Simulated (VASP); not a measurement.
# AlZn2SbH12O12 (P-3) in VASP: electric field gradients with r2SCAN

Aim: the electric field gradients of AlZn2SbH12O12 with r2SCAN.

All numbers are computed with VASP 6.6.1; they aren't measurements. Logs are shortened: lines on timing, memory, paths and dates and some standing lists are left out, and cuts for length are marked.

## 1. The cell of the first run

It takes space group P-3 (No. 147, trigonal). The conventional cell has a = 5.455 Å, b = 5.455 Å, c = 9.901 Å, α = 90.00°, β = 90.00°, γ = 120.00°. Within 2.6 Å of Al (site symmetry -3) lie 6 O at 1.93 Å and 6 H at 2.56 Å. Within 2.8 Å of Zn (site symmetry 3) lie 6 O at 2.13 to 2.17 Å and 6 H at 2.74 to 2.78 Å. Sb (site symmetry -3) has 6 O at 2.01 Å and 6 H at 2.49 Å within 2.7 Å. Within 1.3 Å of H (site symmetry 1) lie 1 O at 0.99 Å. Within 1.3 Å of H (site symmetry 1) lie 1 O at 0.98 Å. O (site symmetry 1) has 1 H at 0.98 Å within 1.3 Å. Within 1.3 Å of O (site symmetry 1) lie 1 H at 0.99 Å.

## 2. Electric field gradients, r2SCAN

Input file POSCAR:

```
AlZn2SbH12O12
1.0
    5.4549923036      0.0000000000      0.0000000000
   -2.7274961518      4.7241619124      0.0000000000
    0.0000000000      0.0000000000      9.9013060000
Al Zn Sb H O
1 2 1 12 12
Direct
    0.0000000000      0.0000000000      0.0000000000
    0.6666666667      0.3333333333      0.9939550000
    0.3333333333      0.6666666667      0.0060450000
    0.0000000000      0.0000000000      0.5000000000
    0.5411650000      0.8710950000      0.6113750000
    0.4588350000      0.1289050000      0.3886250000
    0.3299300000      0.4588350000      0.6113750000
    0.6700700000      0.5411650000      0.3886250000
    0.1289050000      0.6700700000      0.6113750000
    0.8710950000      0.3299300000      0.3886250000
    0.6916010000      0.7146830000      0.8003030000
    0.3083990000      0.2853170000      0.1996970000
    0.0230820000      0.3083990000      0.8003030000
    0.9769180000      0.6916010000      0.1996970000
    0.2853170000      0.9769180000      0.8003030000
    0.7146830000      0.0230820000      0.1996970000
    0.6953520000      0.6975780000      0.8990600000
    0.3046480000      0.3024220000      0.1009400000
    0.0022260000      0.3046480000      0.8990600000
    0.9977740000      0.6953520000      0.1009400000
    0.3024220000      0.9977740000      0.8990600000
    0.6975780000      0.0022260000      0.1009400000
    0.6598910000      0.7807230000      0.6189030000
    0.3401090000      0.2192770000      0.3810970000
    0.1208320000      0.3401090000      0.6189030000
    0.8791680000      0.6598910000      0.3810970000
    0.2192770000      0.8791680000      0.6189030000
    0.7807230000      0.1208320000      0.3810970000
```

Input file INCAR.step1:

```
PREC = Accurate ; ENCUT = 520
ISMEAR = -1 ; SIGMA = 0.02
LREAL = Auto ; LASPH = T
NELM = 100 ; NBANDS = 78
GGA = PE ; ALGO = Normal
EDIFF = 1E-4 ; LWAVE = T
LCHARG = F
```

Input file INCAR.step2:

```
PREC = Accurate ; ENCUT = 520
EDIFF = 1E-8 ; ISMEAR = -1
SIGMA = 0.02 ; LREAL = Auto
LASPH = T ; NELM = 100
ALGO = Normal ; ISIF = 2
LWAVE = F ; LCHARG = F
METAGGA = R2SCAN ; LMIXTAU = T
LEFG = T ; NBANDS = 78
ISTART = 1
```

Input file KPOINTS:

```
Automatic mesh
0
Gamma
  5 5 2
```

Potentials or basis: VASP PAW PBE potentials, release 64 (Al, Zn, Sb, H, O).

Command:

```
> cat potpaw_PBE.64/Al/POTCAR potpaw_PBE.64/Zn/POTCAR potpaw_PBE.64/Sb/POTCAR potpaw_PBE.64/H/POTCAR potpaw_PBE.64/O/POTCAR > POTCAR
> cp INCAR.step1 INCAR
> mpirun -np 1 vasp_std > vasp.out
> cp INCAR.step2 INCAR
> mpirun -np 1 vasp_std > vasp.out
```

OUTCAR:

```text
PREC = Accurate
   ENCUT = 520
   EDIFF = 1E-8
   ISMEAR = -1
   LREAL = Auto
   LASPH = T
   NELM = 100
   ISIF = 2
   METAGGA = R2SCAN
   ISTART = 1

 ion  position               nearest neighbor table
   1  0.000  0.000  0.000-  21 1.93  22 1.93  17 1.93  18 1.93  19 1.93  20 1.93   2 3.15   3 3.15
                             2 3.15   3 3.15   2 3.15   3 3.15
   2  0.667  0.333  0.994-  19 2.13  21 2.13  17 2.13  22 2.17  20 2.17  18 2.17   1 3.15   1 3.15
                             1 3.15
   3  0.333  0.667  0.006-  20 2.13  22 2.13  18 2.13  21 2.17  19 2.17  17 2.17   1 3.15   1 3.15
                             1 3.15
   4  0.000  0.000  0.500-  27 2.01  28 2.01  23 2.01  24 2.01  25 2.01  26 2.01
   5  0.541  0.871  0.611-  23 0.99
   6  0.459  0.129  0.389-  24 0.99
   7  0.330  0.459  0.611-  25 0.99
   8  0.670  0.541  0.389-  26 0.99
   9  0.129  0.670  0.611-  27 0.99
  10  0.871  0.330  0.389-  28 0.99
  11  0.692  0.715  0.800-  17 0.98
  12  0.308  0.285  0.200-  18 0.98
  13  0.023  0.308  0.800-  19 0.98
  14  0.977  0.692  0.200-  20 0.98
  15  0.285  0.977  0.800-  21 0.98
  16  0.715  0.023  0.200-  22 0.98
  17  0.695  0.698  0.899-  11 0.98   1 1.93   2 2.13   3 2.17
  18  0.305  0.302  0.101-  12 0.98   1 1.93   3 2.13   2 2.17
  19  0.002  0.305  0.899-  13 0.98   1 1.93   2 2.13   3 2.17
  20  0.998  0.695  0.101-  14 0.98   1 1.93   3 2.13   2 2.17
  21  0.302  0.998  0.899-  15 0.98   1 1.93   2 2.13   3 2.17
  22  0.698  0.002  0.101-  16 0.98   1 1.93   3 2.13   2 2.17
  23  0.660  0.781  0.619-   5 0.99   4 2.01
  24  0.340  0.219  0.381-   6 0.99   4 2.01
  25  0.121  0.340  0.619-   7 0.99   4 2.01
  26  0.879  0.660  0.381-   8 0.99   4 2.01
  27  0.219  0.879  0.619-   9 0.99   4 2.01
  28  0.781  0.121  0.381-  10 0.99   4 2.01

  LATTYP: Found a hexagonal cell.
 ALAT       =     5.4549923036
 C/A-ratio  =     1.8150907369

  Lattice vectors:

 A1 = (   5.4549923036,   0.0000000000,   0.0000000000)
 A2 = (  -2.7274961518,   4.7241619124,   0.0000000000)
 A3 = (   0.0000000000,   0.0000000000,   9.9013060000)

Analysis of symmetry for initial positions (statically):
=====================================================================
 Subroutine PRICEL returns:
 Original cell was already a primitive cell.

 Routine SETGRP: Setting up the symmetry group for a
 hexagonal supercell.

 Subroutine GETGRP returns: Found  6 space group operations
 (whereof  6 operations were pure point group operations)
 out of a pool of 24 trial point group operations.

The static configuration has the point symmetry S_6 .

Analysis of symmetry for dynamics (positions and initial velocities):
=====================================================================
 Subroutine PRICEL returns:
 Original cell was already a primitive cell.

 Routine SETGRP: Setting up the symmetry group for a
 hexagonal supercell.

 Subroutine GETGRP returns: Found  6 space group operations
 (whereof  6 operations were pure point group operations)
 out of a pool of 24 trial point group operations.

The dynamic configuration has the point symmetry S_6 .

 Subroutine INISYM returns: Found  6 space group operations
 (whereof  6 operations are pure point group operations),
 and found     1 'primitive' translations

----------------------------------------------------------------------------------------

                                     Primitive cell

  volume of cell :     255.1593

  direct lattice vectors                    reciprocal lattice vectors
     5.454992304  0.000000000  0.000000000     0.183318315  0.105838879  0.000000000
    -2.727496152  4.724161912  0.000000000     0.000000000  0.211677758  0.000000000
     0.000000000  0.000000000  9.901306000     0.000000000  0.000000000  0.100996778

  length of vectors
     5.454992304  5.454992304  9.901306000     0.211677758  0.211677758  0.100996778

  position of ions in fractional coordinates (direct lattice)
     0.000000000  0.000000000  0.000000000
     0.666666667  0.333333333  0.993955000
     0.333333333  0.666666667  0.006045000
     0.000000000  0.000000000  0.500000000
     0.541165000  0.871095000  0.611375000
     0.458835000  0.128905000  0.388625000
[... 20 lines left out ...]
     0.219277000  0.879168000  0.618903000
     0.780723000  0.120832000  0.381097000

[... 81 lines left out ...]
   ISPIN  =      1    spin polarized calculation?
   LNONCOLLINEAR =      F non collinear calculations
   LSORBIT =      F    spin-orbit coupling
   LASPH  =      T    aspherical Exc in radial PAW
   ENCUT  =  520.0 eV  38.22 Ry    6.18 a.u.  10.14 10.14 18.41*2*pi/ulx,y,z
   NELM   =    100;   NELMIN=  2; NELMDL=  0     # of ELM steps
   EDIFF  = 0.1E-07   stopping-criterion for ELM
   LREAL  =      T    real-space projection
   EDIFFG = 0.1E-06   stopping-criterion for IOM
   NSW    =      0    number of steps for IOM
   IBRION =     -1    ionic relax: 0-MD 1-quasi-New 2-CG
   NFREE  =      0    steps in history (QN), initial steepest desc. (CG)
   ISIF   =      2    stress and relaxation
   ISYM   =      2    0-nonsym 1-usesym 2-fastsym
   POTIM  = 0.5000    time-step for ionic-motion
   TEBEG  =    0.0;   TEEND  =   0.0 temperature during run
   PSTRESS=    0.0 pullay stress
   NELECT =     116.0000    total number of electrons
   NUPDOWN=      -1.0000    fix difference up-down
   EMIN   =  10.00;   EMAX   =-10.00  energy-range for DOS
   EFERMI =   0.00;   METHOD = LEGACY
   ISMEAR =    -1;   SIGMA  =   0.02  broadening in eV -4-tet -1-fermi 0-gaus
   EFERMI_NEDOS =   21; number of points for ismear=-14 and -15
   IALGO  =     38    algorithm
   IMIX   =      4    mixing-type and parameters
     AMIX     =   0.40;   BMIX     =  1.00
     AMIX_MAG =   1.60;   BMIX_MAG =  1.00
  volume/ion in A,a.u.               =       9.11        61.50
  Fermi-wavevector in a.u.,A,eV,Ry     =   1.258801  2.378789 21.559514  1.584580
  Thomas-Fermi vector in A             =   2.392392
   LORBIT       =      0    0 simple, 1 ext, 2 COOP (PROOUT), +10 PAW based schemes
   METAGGA = R2SCAN    functional components
   LHFCALC =     F    Hartree Fock is set to
   AEXX    =    0.0000 exact exchange contribution
   IVDW    =     0    specifies the selected vdW correction
   LEPSILON=     F    determine dielectric tensor
   LRPA    =     F    only Hartree local field effects (RPA)
 non-spin polarized calculation
  energy-cutoff  :      520.00
  volume of cell :      255.16
 maximum number of plane-waves:      6888
 NGX is ok and might be reduce to    42
   NGX = 21   NGY = 21   NGZ = 37

 number of electron     115.9999996 magnetization

 Free energy of the ion-electron system (eV)
  ---------------------------------------------------
  ext. energy  EPLUGINS =         0.00000000
  ---------------------------------------------------
  free energy    TOTEN  =      -202.92512738 eV

  energy without entropy =     -202.92512738  energy(sigma->0) =     -202.92512738

 E-fermi :   0.6969     XC(G=0):  -9.7262

 val. band max:        0.1412775425   @ k =   0.4000   0.2000   0.5000
 cond. band min:       3.2569473549   @ k =   0.0000   0.0000   0.0000
 fundamental gap:      3.1156698125
 Fermi energy:         0.6969359591

 k-point     1 :       0.0000    0.0000    0.0000
  band No.  band energies     occupation
      1     -20.8992      2.00000
      2     -20.0617      2.00000
      3     -19.6876      2.00000
      4     -19.3761      2.00000
      5     -19.3761      2.00000
      6     -18.9495      2.00000
[... 719 lines left out ...]
     69       9.8074      0.00000
     70      10.1574      0.00000
 [bands above 70 left out]

------------------------ aborting loop because EDIFF is reached ----------------------------------------

  FORCE on cell =-STRESS in cart. coord.  units (eV):
  Direction    XX          YY          ZZ          XY          YZ          ZX
  --------------------------------------------------------------------------------------
  -------------------------------------------------------------------------------------
  Total       -7.8754503     -7.8754503     -7.2323672     -0.0000038      0.0000000     -0.0000000
  in kB      -49.4509434    -49.4509434    -45.4129433     -0.0000240      0.0000000     -0.0000000
  external PRESSURE =     -48.1049434 kB  Pullay stress =       0.0000000 kB

 VOLUME and BASIS-vectors are now :
 -----------------------------------------------------------------------------
  energy-cutoff  :      520.00
  volume of cell :      255.16
      direct lattice vectors                 reciprocal lattice vectors
     5.454992304  0.000000000  0.000000000     0.183318315  0.105838879  0.000000000
    -2.727496152  4.724161912  0.000000000     0.000000000  0.211677758  0.000000000
     0.000000000  0.000000000  9.901306000     0.000000000  0.000000000  0.100996778

 POSITION                                       TOTAL-FORCE (eV/Angst)
 -----------------------------------------------------------------------------------
      0.00000      0.00000      0.00000        -0.000000      0.000000      0.000000
      2.72750      1.57472      9.84145        -0.000000     -0.000000     -0.016532
     -0.00000      3.14944      0.05985        -0.000000     -0.000000      0.016532
      0.00000      0.00000      4.95065        -0.000000      0.000000      0.000000
      0.57614      4.11519      6.05341         0.258362     -0.088413      0.086138
      2.15135      0.60897      3.84790        -0.258362      0.088413     -0.086138
[... 20 lines left out ...]
     -1.20177      4.15333      6.12795        -0.356560     -0.218578     -0.352936
      3.92927      0.57083      3.77336         0.356560      0.218578      0.352936
 -----------------------------------------------------------------------------------
    total drift:                               -0.000000      0.000000      0.000000

  FREE ENERGIE OF THE ION-ELECTRON SYSTEM (eV)
  ---------------------------------------------------
  free  energy   TOTEN  =      -202.9251273779 eV

  energy  without entropy=     -202.9251273779  energy(sigma->0) =     -202.92512738

 Electric field gradients (V/A^2)
---------------------------------------------------------------------
 ion       V_xx      V_yy      V_zz      V_xy      V_xz      V_yz
---------------------------------------------------------------------
   1      -1.762    -1.762     3.523    -0.000     0.000     0.000
   2     -15.081   -15.090    30.171    -0.008    -0.000    -0.000
   3     -15.081   -15.090    30.171    -0.008    -0.000    -0.000
   4      -4.182    -4.182     8.364    -0.000    -0.000    -0.000
   5      22.318    -5.997   -16.321   -18.172     2.284    -2.981
   6      22.318    -5.997   -16.321   -18.172     2.284    -2.981
[... 20 lines left out ...]
  27     -20.630    77.911   -57.280   -36.139    69.975    -8.191
  28     -20.630    77.911   -57.280   -36.139    69.975    -8.191
---------------------------------------------------------------------

 Electric field gradients after diagonalization (V/A^2)
 (convention: |V_zz| > |V_xx| > |V_yy|)
----------------------------------------------------------------------
 ion       V_xx      V_yy      V_zz     asymmetry (V_yy - V_xx)/ V_zz
----------------------------------------------------------------------
   1      -1.762    -1.762     3.523       0.000
   2     -15.095   -15.077    30.171       0.001
   3     -15.095   -15.077    30.171       0.001
   4      -4.182    -4.182     8.364       0.000
   5     -17.588   -13.845    31.433       0.119
   6     -17.588   -13.845    31.433       0.119
[... 20 lines left out ...]
  27      96.873    15.748  -112.621       0.720
  28      96.873    15.748  -112.621       0.720
----------------------------------------------------------------------

           NMR quadrupolar parameters

 Cq : quadrupolar parameter    Cq=e*Q*V_zz/h
 eta: asymmetry parameters     (V_yy - V_xx)/ V_zz
 Q  : nuclear electric quadrupole moment in mb (millibarn)
----------------------------------------------------------------------
 ion       Cq(MHz)       eta       Q (mb)
----------------------------------------------------------------------
   1       0.009       0.000       1.000
   2       0.073       0.001       1.000
   3       0.073       0.001       1.000
   4       0.020       0.000       1.000
   5       0.076       0.119       1.000
   6       0.076       0.119       1.000
[... 20 lines left out ...]
  27      -0.272       0.720       1.000
  28      -0.272       0.720       1.000
----------------------------------------------------------------------
```

Run time: 24 min. Hardware: 1 thread of AMD EPYC 7R13 (Zen 3), shared host; peak memory 0.47 GiB.

Results:

```yaml
Free_energy: -202.9251 eV
Pressure: -4.8 GPa
Largest_force: 0.547 eV/Å
Band_gap_on_the_k_mesh: 3.12 eV (least direct gap 3.47 eV)
Largest_electric_field_gradient_by_atom: Al +3.5; Zn +30.2; Sb +8.4; H +31.4, +34.8 (each value once); O +94.9, -112.6 (each value once) V/Å²
```

Forces in eV/Å, atoms in the order of the input:
```
Al   0.000  0.000  0.000
Zn   0.000  0.000 -0.017
Zn   0.000  0.000  0.017
Sb   0.000  0.000  0.000
H    0.258 -0.088  0.086
H   -0.258  0.088 -0.086
H   -0.206 -0.180  0.086
H    0.206  0.180 -0.086
H   -0.053  0.268  0.086
H    0.053 -0.268 -0.086
H   -0.005  0.010  0.261
H    0.005 -0.010 -0.261
H    0.011  0.000  0.261
H   -0.011  0.000 -0.261
H   -0.006 -0.009  0.261
H    0.006  0.009 -0.261
O    0.010  0.055 -0.015
O   -0.010 -0.055  0.015
O    0.042 -0.036 -0.015
O   -0.042  0.036  0.015
O   -0.053 -0.018 -0.015
O    0.053  0.018  0.015
O   -0.011  0.418 -0.353
O    0.011 -0.418  0.353
O    0.368 -0.200 -0.353
O   -0.368  0.200  0.353
O   -0.357 -0.219 -0.353
O    0.357  0.219  0.353
```

Electric field gradients, principal values (V/Å²):
| atom | least | middle | greatest (by size) |
| --- | --- | --- | --- |
| 1 Al | -1.762 | -1.762 | 3.523 |
| 2 Zn | -15.077 | -15.095 | 30.171 |
| 3 Zn | -15.077 | -15.095 | 30.171 |
| 4 Sb | -4.182 | -4.182 | 8.364 |
| 5 H | -13.845 | -17.588 | 31.433 |
| 6 H | -13.845 | -17.588 | 31.433 |
| 7 H | -13.847 | -17.586 | 31.433 |
| 8 H | -13.847 | -17.586 | 31.433 |
| 9 H | -13.848 | -17.588 | 31.435 |
| 10 H | -13.848 | -17.588 | 31.435 |
| 11 H | -16.950 | -17.849 | 34.799 |
| 12 H | -16.950 | -17.849 | 34.799 |
| 13 H | -16.950 | -17.848 | 34.799 |
| 14 H | -16.950 | -17.848 | 34.799 |
| 15 H | -16.950 | -17.848 | 34.799 |
| 16 H | -16.950 | -17.848 | 34.799 |
| 17 O | -37.136 | -57.784 | 94.920 |
| 18 O | -37.136 | -57.784 | 94.920 |
| 19 O | -37.133 | -57.787 | 94.919 |
| 20 O | -37.133 | -57.787 | 94.919 |
| 21 O | -37.133 | -57.786 | 94.919 |
| 22 O | -37.133 | -57.786 | 94.919 |
| 23 O | 15.748 | 96.874 | -112.622 |
| 24 O | 15.748 | 96.874 | -112.622 |
| 25 O | 15.749 | 96.872 | -112.621 |
| 26 O | 15.749 | 96.872 | -112.621 |
| 27 O | 15.748 | 96.873 | -112.621 |
| 28 O | 15.748 | 96.873 | -112.621 |

Caveat: the cell stands under tension; without QUAD_EFG the Cq values of the log hold for a quadrupole moment of 1 mb, not for the nuclei; the PAW data sets were made with another functional, which shifts forces and pressure a little; spin-orbit coupling is left out, which moves the levels of the heavy elements. A k mesh can miss the band edges.
